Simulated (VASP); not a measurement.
# Si11SnO23 (a cell with a defect) in VASP: single point with HSE06

Aim: the single point of Si11SnO23 (a cell with a defect) with HSE06.

Program: VASP 6.6.1. These are calculated values, not measurements. Logs are shortened: lines on timing, memory, paths and dates and some standing lists are left out, and cuts for length are marked.

### 1 The cell of the first run

The cell holds a defect, 35 atoms: a = 7.454 Å, b = 7.454 Å, c = 10.042 Å, α = 70.32°, β = 70.32°, γ = 71.37°.

### 2 Single point, HSE06

File POSCAR:

```
Si11SnO23
1.0
   -2.5104095100      4.3481568300      5.5092742100
    5.0208190300      0.0000000000      5.5092742100
    5.0208190300      8.6963136500      0.0000000000
Si O Sn
11 23 1
Direct
    0.4212687800      0.9105502000      0.0529896000
    0.9924143500      0.4181560900      0.3173724000
    0.0077595700      0.0100183100      0.2781661500
    0.4891290600      0.4955585300     -0.0057947400
    0.0355853000      0.5908557500      0.4742063300
    0.6036870200      0.0729712800      0.2066005000
    0.3837730400      0.9563559300      0.5379550200
    0.9119346300      0.4134952200      0.8104905400
   -0.0072918300      0.0029190500      0.7668592300
    0.0692325300      0.5846512200      0.9825909800
    0.5876287200      0.0521055400      0.7176668500
    0.1720916500      0.4522979000      0.3623498700
    0.5793733300      0.9292939500      0.1246480700
    0.0364863100      0.8178914300      0.4175122800
    0.5713522800      0.2976683300      0.1031123900
    0.2014307300     -0.0039714700      0.1434083500
    0.8296141200      0.5360247200      0.4587549300
    0.5347377300      0.2826604000      0.6260037100
    0.8220939600      1.0121580500      0.2292324800
    0.4584270800      0.6813397100      0.0520651900
    0.9718784200      0.2020873600      0.3397979500
    0.4434582500      0.0645627300      0.3659291000
    0.9760608400      0.5601074400      0.1581307400
   -0.0416362600      0.4715074300      0.9324373800
    0.5470322500      0.9297639800      0.6256508200
    0.0552651000      0.8096787800      0.8914672900
    0.1665446900      0.0587004300      0.6206128900
    0.6627467500      0.5126684200      0.8197090400
    0.3064695300      0.4825598000      0.9458613900
    0.8167543500      0.9780438500      0.7185036100
    0.3788396400      0.7266543700      0.5594067900
    0.9241888200      0.1856239200      0.8419092800
    0.4467892600      0.0353167600      0.8822296800
    1.0267128300      0.5121591500      0.6462698800
    0.5769913900      0.5182399500      0.6335585800
```

File INCAR.step1:

```
SYSTEM = Si11SnO23
PREC     = Accurate       ! precision mode
ENCUT    = 520            ! plane-wave cutoff, eV
EDIFF    = 1E-5           ! SCF threshold, eV
ISMEAR   = -1             ! smearing method
SIGMA    = 0.01           ! smearing width, eV
LREAL    = Auto         
LASPH    = .TRUE.         ! aspherical terms in the spheres
NELM     = 120            ! most SCF steps
ALGO     = Normal         ! electronic algorithm
ISIF     = 2              ! what is computed and relaxed
LWAVE    = .TRUE.         ! write WAVECAR
LCHARG   = .FALSE.        ! write CHGCAR
GGA      = PE             ! functional
NELECT   = 194.0        
NBANDS   = 121            ! bands
GGA_COMPAT= .FALSE.
```

File INCAR.step2:

```
SYSTEM = Si11SnO23
PREC     = Accurate       ! precision mode
ENCUT    = 520            ! plane-wave cutoff, eV
EDIFF    = 1E-6           ! SCF threshold, eV
ISMEAR   = -1             ! smearing method
SIGMA    = 0.01           ! smearing width, eV
LREAL    = Auto         
LASPH    = .TRUE.         ! aspherical terms in the spheres
NELM     = 120            ! most SCF steps
ALGO     = Normal         ! electronic algorithm
ISIF     = 2              ! what is computed and relaxed
LWAVE    = .FALSE.        ! write WAVECAR
LCHARG   = .FALSE.        ! write CHGCAR
GGA      = PE             ! functional
LHFCALC  = .TRUE.         ! exact exchange
HFSCREEN = 0.2079         ! screening, 1/A
PRECFOCK = Fast         
ISTART   = 1            
NELECT   = 194.0        
NBANDS   = 121            ! bands
GGA_COMPAT= .FALSE.
```

File KPOINTS:

```
Automatic mesh
0
Gamma
  1 1 1
  0.25 0.25 0.25
```

Potentials or basis: VASP PAW PBE potentials, release 64 (Si, O, Sn_d).

The run is started by

```bash
> cat potpaw_PBE.64/Si/POTCAR potpaw_PBE.64/O/POTCAR potpaw_PBE.64/Sn_d/POTCAR > POTCAR
> cp INCAR.step1 INCAR
> mpirun -np 1 vasp_std > vasp.out
> cp INCAR.step2 INCAR
> mpirun -np 1 vasp_std > vasp.out
```

OUTCAR:

```text
SYSTEM = Si11SnO23
   PREC = Accurate
   ENCUT = 520
   EDIFF = 1E-6
   ISMEAR = -1
   LREAL = Auto
   LASPH = .TRUE.
   NELM = 120
   ISIF = 2
   GGA = PE
   LHFCALC = .TRUE.
   HFSCREEN = 0.2079
   PRECFOCK = Fast
   ISTART = 1
   NELECT = 194.0

 ion  position               nearest neighbor table
   1  0.421  0.911  0.053-  16 1.62  33 1.63  13 1.63  20 1.64   6 3.07  11 3.10
   2  0.992  0.418  0.317-  21 1.60  23 1.61  12 1.66  17 1.81   5 2.49  10 3.08
   3  0.008  0.010  0.278-  19 1.61  16 1.62  14 1.65  21 1.66   5 3.07
   4  0.489  0.496  0.994-  15 1.59  20 1.60  29 1.63  28 1.79  10 3.02   8 3.05  35 3.41
   5  0.036  0.591  0.474-  14 1.59  34 1.61  12 1.64  17 1.78   2 2.49   3 3.07   8 3.11  35 3.38

   6  0.604  0.073  0.207-  19 1.62  13 1.64  15 1.64  22 1.64   1 3.07   7 3.13
   7  0.384  0.956  0.538-  22 1.61  27 1.62  25 1.66  31 1.66   9 3.05  35 3.08  11 3.08   6 3.13

   8  0.912  0.413  0.810-  24 1.59  32 1.60  34 1.62  28 1.75   4 3.05   9 3.08   5 3.11  10 3.13
                            35 3.29
   9  0.993  0.003  0.767-  26 1.61  30 1.62  27 1.63  32 1.63   7 3.05   8 3.08  11 3.11  10 3.14
[... 5 lines left out ...]
  12  0.172  0.452  0.362-   5 1.64   2 1.66
  13  0.579  0.929  0.125-   1 1.63   6 1.64
  14  0.036  0.818  0.418-   5 1.59   3 1.65
  15  0.571  0.298  0.103-   4 1.59   6 1.64
  16  0.201  0.996  0.143-   3 1.62   1 1.62
  17  0.830  0.536  0.459-   5 1.78   2 1.81  35 2.10
  18  0.535  0.283  0.626-  11 1.64  35 1.91
  19  0.822  0.012  0.229-   3 1.61   6 1.62
  20  0.458  0.681  0.052-   4 1.60   1 1.64
  21  0.972  0.202  0.340-   2 1.60   3 1.66
  22  0.443  0.065  0.366-   7 1.61   6 1.64
  23  0.976  0.560  0.158-   2 1.61  10 1.63
  24  0.958  0.472  0.932-   8 1.59  10 1.63
  25  0.547  0.930  0.626-  11 1.65   7 1.66
  26  0.055  0.810  0.891-  10 1.61   9 1.61
  27  0.167  0.059  0.621-   7 1.62   9 1.63
  28  0.663  0.513  0.820-   8 1.75   4 1.79  35 2.15
  29  0.306  0.483  0.946-   4 1.63  10 1.65
  30  0.817  0.978  0.719-  11 1.62   9 1.62
  31  0.379  0.727  0.559-   7 1.66  35 1.91
  32  0.924  0.186  0.842-   8 1.60   9 1.63
  33  0.447  0.035  0.882-  11 1.62   1 1.63
  34  0.027  0.512  0.646-   5 1.61   8 1.62
  35  0.577  0.518  0.634-  31 1.91  18 1.91  17 2.10  28 2.15   7 3.08  11 3.27   8 3.29   5 3.38
                             4 3.41

  LATTYP: Found a base centered monoclinic cell.
 ALAT       =    12.1085520629
 B/A-ratio  =     0.7181959996
 C/A-ratio  =     0.8293013073
 COS(beta)  =    -0.4146506542

  Lattice vectors:

 A1 = (   2.5104095100,  -4.3481568300,  -5.5092742100)
 A2 = (  -5.0208190300,   0.0000000000,  -5.5092742100)
 A3 = (   5.0208190300,   8.6963136500,   0.0000000000)

Analysis of symmetry for initial positions (statically):
=====================================================================
 Subroutine PRICEL returns:
 Original cell was already a primitive cell.

 Routine SETGRP: Setting up the symmetry group for a
 base centered monoclinic supercell.

 Subroutine GETGRP returns: Found  1 space group operations
 (whereof  1 operations were pure point group operations)
 out of a pool of  4 trial point group operations.

The static configuration has the point symmetry C_1 .

Analysis of symmetry for dynamics (positions and initial velocities):
=====================================================================
 Subroutine PRICEL returns:
 Original cell was already a primitive cell.

 Routine SETGRP: Setting up the symmetry group for a
 base centered monoclinic supercell.

 Subroutine GETGRP returns: Found  1 space group operations
 (whereof  1 operations were pure point group operations)
 out of a pool of  4 trial point group operations.

The dynamic configuration has the point symmetry C_1 .

 Subroutine INISYM returns: Found  1 space group operations
 (whereof  1 operations are pure point group operations),
 and found     1 'primitive' translations

[... 91 lines left out ...]
 KPOINTS: Automatic mesh

Automatic generation of k-mesh.
 Grid dimensions read from file:
 generate k-points for:    1    1    1

 Generating k-lattice:

  Cartesian coordinates                     Fractional coordinates (reciprocal lattice)
    -0.099585346  0.057495626  0.090756056     1.000000000  0.000000000  0.000000000
     0.099585346 -0.057495626  0.090756056    -0.000000000  1.000000000  0.000000000
     0.049792673  0.086243439 -0.045378028     0.000000000  0.000000000  1.000000000

  Length of vectors
     0.146491126  0.146491126  0.109436770

  Shift w.r.t. Gamma in fractional coordinates (k-lattice)
     0.250000000  0.250000000  0.250000000

 Subroutine IBZKPT returns following result:
 ===========================================

 Found      1 irreducible k-points:

 Following reciprocal coordinates:
            Coordinates               Weight
  0.250000  0.250000  0.250000      2.000000
   k-points           NKPTS =      1   k-points in BZ     NKDIM =      2   number of bands    NBANDS=    121
   number of dos      NEDOS =    301   number of ions     NIONS =     35
   total plane-waves  NPLWV = 250880
   dimension x,y,z NGX =    56 NGY =   56 NGZ =   80
   dimension x,y,z NGXF=   112 NGYF=  112 NGZF=  160
   ions per type =              11  23   1
   NGX,Y,Z   is equivalent  to a cutoff of  12.49, 12.49, 13.24 a.u.
   NGXF,Y,Z  is equivalent  to a cutoff of  24.98, 24.98, 26.49 a.u.
 SYSTEM =  Si11SnO23
   PREC   = accura    normal or accurate (medium, high low for compatibility)
   ISTART =      1    job   : 0-new  1-cont  2-samecut
   ICHARG =      0    charge: 1-file 2-atom 10-const
   ISPIN  =      1    spin polarized calculation?
   LNONCOLLINEAR =      F non collinear calculations
   LSORBIT =      F    spin-orbit coupling
   LASPH  =      T    aspherical Exc in radial PAW
   ENCUT  =  520.0 eV  38.22 Ry    6.18 a.u.  13.86 13.86 18.67*2*pi/ulx,y,z
   NELM   =    120;   NELMIN=  2; NELMDL=  0     # of ELM steps
   EDIFF  = 0.1E-05   stopping-criterion for ELM
   LREAL  =      T    real-space projection
   EDIFFG = 0.1E-04   stopping-criterion for IOM
   NSW    =      0    number of steps for IOM
   IBRION =     -1    ionic relax: 0-MD 1-quasi-New 2-CG
   NFREE  =      0    steps in history (QN), initial steepest desc. (CG)
   ISIF   =      2    stress and relaxation
   ISYM   =      3    0-nonsym 1-usesym 2-fastsym
   POTIM  = 0.5000    time-step for ionic-motion
   TEBEG  =    0.0;   TEEND  =   0.0 temperature during run
   PSTRESS=    0.0 pullay stress
   NELECT =     194.0000    total number of electrons
   NUPDOWN=      -1.0000    fix difference up-down
   EMIN   =  10.00;   EMAX   =-10.00  energy-range for DOS
   EFERMI =   0.00;   METHOD = LEGACY
   ISMEAR =    -1;   SIGMA  =   0.01  broadening in eV -4-tet -1-fermi 0-gaus
   EFERMI_NEDOS =   21; number of points for ismear=-14 and -15
   IALGO  =     38    algorithm
   IMIX   =      1    mixing-type and parameters
     AMIX     =   0.40;   BMIX     =  1.00
     AMIX_MAG =   1.60;   BMIX_MAG =  1.00
  volume/ion in A,a.u.               =      13.75        92.76
  Fermi-wavevector in a.u.,A,eV,Ry     =   1.209476  2.285579 19.903050  1.462833
  Thomas-Fermi vector in A             =   2.345053
   LORBIT       =      0    0 simple, 1 ext, 2 COOP (PROOUT), +10 PAW based schemes
   GGA     = PE    functional components
   LHFCALC =     T    Hartree Fock is set to
   PRECFOCK=fast      Normal, Fast or Accurate (Low or Medium for compatibility)
   ENCUT4O =  -1.0   cutoff for four orbital integrals eV
   NKREDX  =     1    reduce k-point grid by
   NKREDY  =     1    reduce k-point grid by
   NKREDZ  =     1    reduce k-point grid by
   AEXX    =    0.2500 exact exchange contribution
   HFSCREEN=    0.2079 screening length (either q_TF or 0.3 A-1)
   HFSCREENC=   0.2079 screening length for correlation (either q_TF or 0.3 A-1)
   ENCUTFOCK=  -1.0 apply spherical cutoff to Coloumb kernel
   IVDW    =     0    specifies the selected vdW correction
   LEPSILON=     F    determine dielectric tensor
   LRPA    =     F    only Hartree local field effects (RPA)
 non-spin polarized calculation
  energy-cutoff  :      520.00
  volume of cell :      481.10
 maximum number of plane-waves:     12934
 NGX is ok and might be reduce to    56
  NGX = 30; NGY = 30; NGZ = 40

 number of electron     194.0000003 magnetization

 Free energy of the ion-electron system (eV)
  ---------------------------------------------------
  ext. energy  EPLUGINS =         0.00000000
  ---------------------------------------------------
  free energy    TOTEN  =      -336.88146179 eV

  energy without entropy =     -336.88146179  energy(sigma->0) =     -336.88146179

 E-fermi :  -0.0903     XC(G=0):  -7.2929

 val. band max:       -0.4057653747   @ k =   0.2500   0.2500   0.2500
 cond. band min:       3.8741047781   @ k =   0.2500   0.2500   0.2500
 fundamental gap:      4.2798701528
 Fermi energy:        -0.0902811542

 k-point     1 :       0.2500    0.2500    0.2500
  band No.  band energies     occupation
      1     -23.0429      2.00000
      2     -23.0087      2.00000
      3     -22.7974      2.00000
      4     -22.4650      2.00000
      5     -22.4152      2.00000
      6     -21.7140      2.00000
[... 101 lines left out ...]
    108      10.0990      0.00000
    109      10.3539      0.00000
 [bands above 109 left out]

------------------------ aborting loop because EDIFF is reached ----------------------------------------

  FORCE on cell =-STRESS in cart. coord.  units (eV):
  Direction    XX          YY          ZZ          XY          YZ          ZX
  --------------------------------------------------------------------------------------
  -------------------------------------------------------------------------------------
  Total      -32.5633370    -34.8313688    -33.2322812     -9.1250467     -0.6547554     -0.1918760
  in kB     -108.4439525   -115.9970587   -110.6717022    -30.3886585     -2.1804971     -0.6389945
  external PRESSURE =    -111.7042378 kB  Pullay stress =       0.0000000 kB

 VOLUME and BASIS-vectors are now :
 -----------------------------------------------------------------------------
  energy-cutoff  :      520.00
  volume of cell :      481.10
      direct lattice vectors                 reciprocal lattice vectors
    -2.510409510  4.348156830  5.509274210    -0.099585346  0.057495626  0.090756056
     5.020819030  0.000000000  5.509274210     0.099585346 -0.057495626  0.090756056
     5.020819030  8.696313650  0.000000000     0.049792673  0.086243439 -0.045378028

 POSITION                                       TOTAL-FORCE (eV/Angst)
 -----------------------------------------------------------------------------------
      3.78020      2.29256      7.33736         0.017537     -0.018470     -0.032816
      1.20159      7.07514      7.77122        -0.039614     -0.025559      0.039889
      1.42744      2.45276      0.09794        -0.004389      0.021664     -0.031968
      6.25192     10.77273      5.42491         0.035457      0.134552     -0.053539
      5.25815      4.27858      3.45124         0.013192      0.042529      0.086914
     -0.11182      4.42159      3.72790         0.000876      0.033301      0.067552
[... 27 lines left out ...]
      5.74920      5.73632      2.96879         0.055062     -0.232846     -0.344488
      4.33449      8.01847      6.03393        -0.112179     -0.366981     -0.149867
 -----------------------------------------------------------------------------------
    total drift:                               -0.000990     -0.009803     -0.014074

  FREE ENERGIE OF THE ION-ELECTRON SYSTEM (eV)
  ---------------------------------------------------
  free  energy   TOTEN  =      -336.8814617859 eV

  energy  without entropy=     -336.8814617859  energy(sigma->0) =     -336.88146179
```

Wall time 18 min (1 thread of AMD EPYC 7R43 (Zen 3), shared host); peak memory 0.73 GiB.

Results:

* Free energy: -336.8815 eV
* Largest force: 0.744 eV/Å

Forces on the atoms (eV/Å):
```
Si   0.018 -0.018 -0.033
Si  -0.040 -0.026  0.040
Si  -0.004  0.022 -0.032
Si   0.035  0.135 -0.054
Si   0.013  0.043  0.087
Si   0.001  0.033  0.068
Si  -0.005 -0.077 -0.079
Si  -0.003  0.155  0.028
Si   0.006  0.045  0.011
Si   0.035 -0.041 -0.033
Si  -0.006 -0.142  0.022
O    0.570 -0.262 -0.400
O    0.364 -0.205 -0.019
O   -0.241 -0.302 -0.218
O   -0.012 -0.203 -0.115
O   -0.069  0.209 -0.082
O   -0.096  0.304  0.096
O    0.100  0.569  0.212
O    0.189  0.061  0.052
O   -0.088 -0.257  0.045
O   -0.077 -0.181  0.252
O   -0.260  0.206 -0.008
O   -0.344  0.192 -0.034
O   -0.093 -0.190  0.235
O    0.296 -0.143 -0.041
O   -0.111 -0.196 -0.156
O   -0.172  0.293 -0.211
O   -0.227 -0.069 -0.166
O    0.344  0.190  0.199
O    0.351  0.074  0.082
O   -0.011  0.524  0.476
O   -0.082 -0.336  0.229
O   -0.325  0.195  0.041
O    0.055 -0.233 -0.344
Sn  -0.112 -0.367 -0.150
```

Caveat: the k points lie up to 0.92 Å⁻¹ apart; the cell carries a net charge on a neutralising background, which shifts energy and pressure; the cell is charged against a uniform background, so pressure and absolute levels hang on convention; the PAW data sets were made with another functional, which shifts forces and pressure a little; spin-orbit coupling is left out, which moves the levels of the heavy elements.
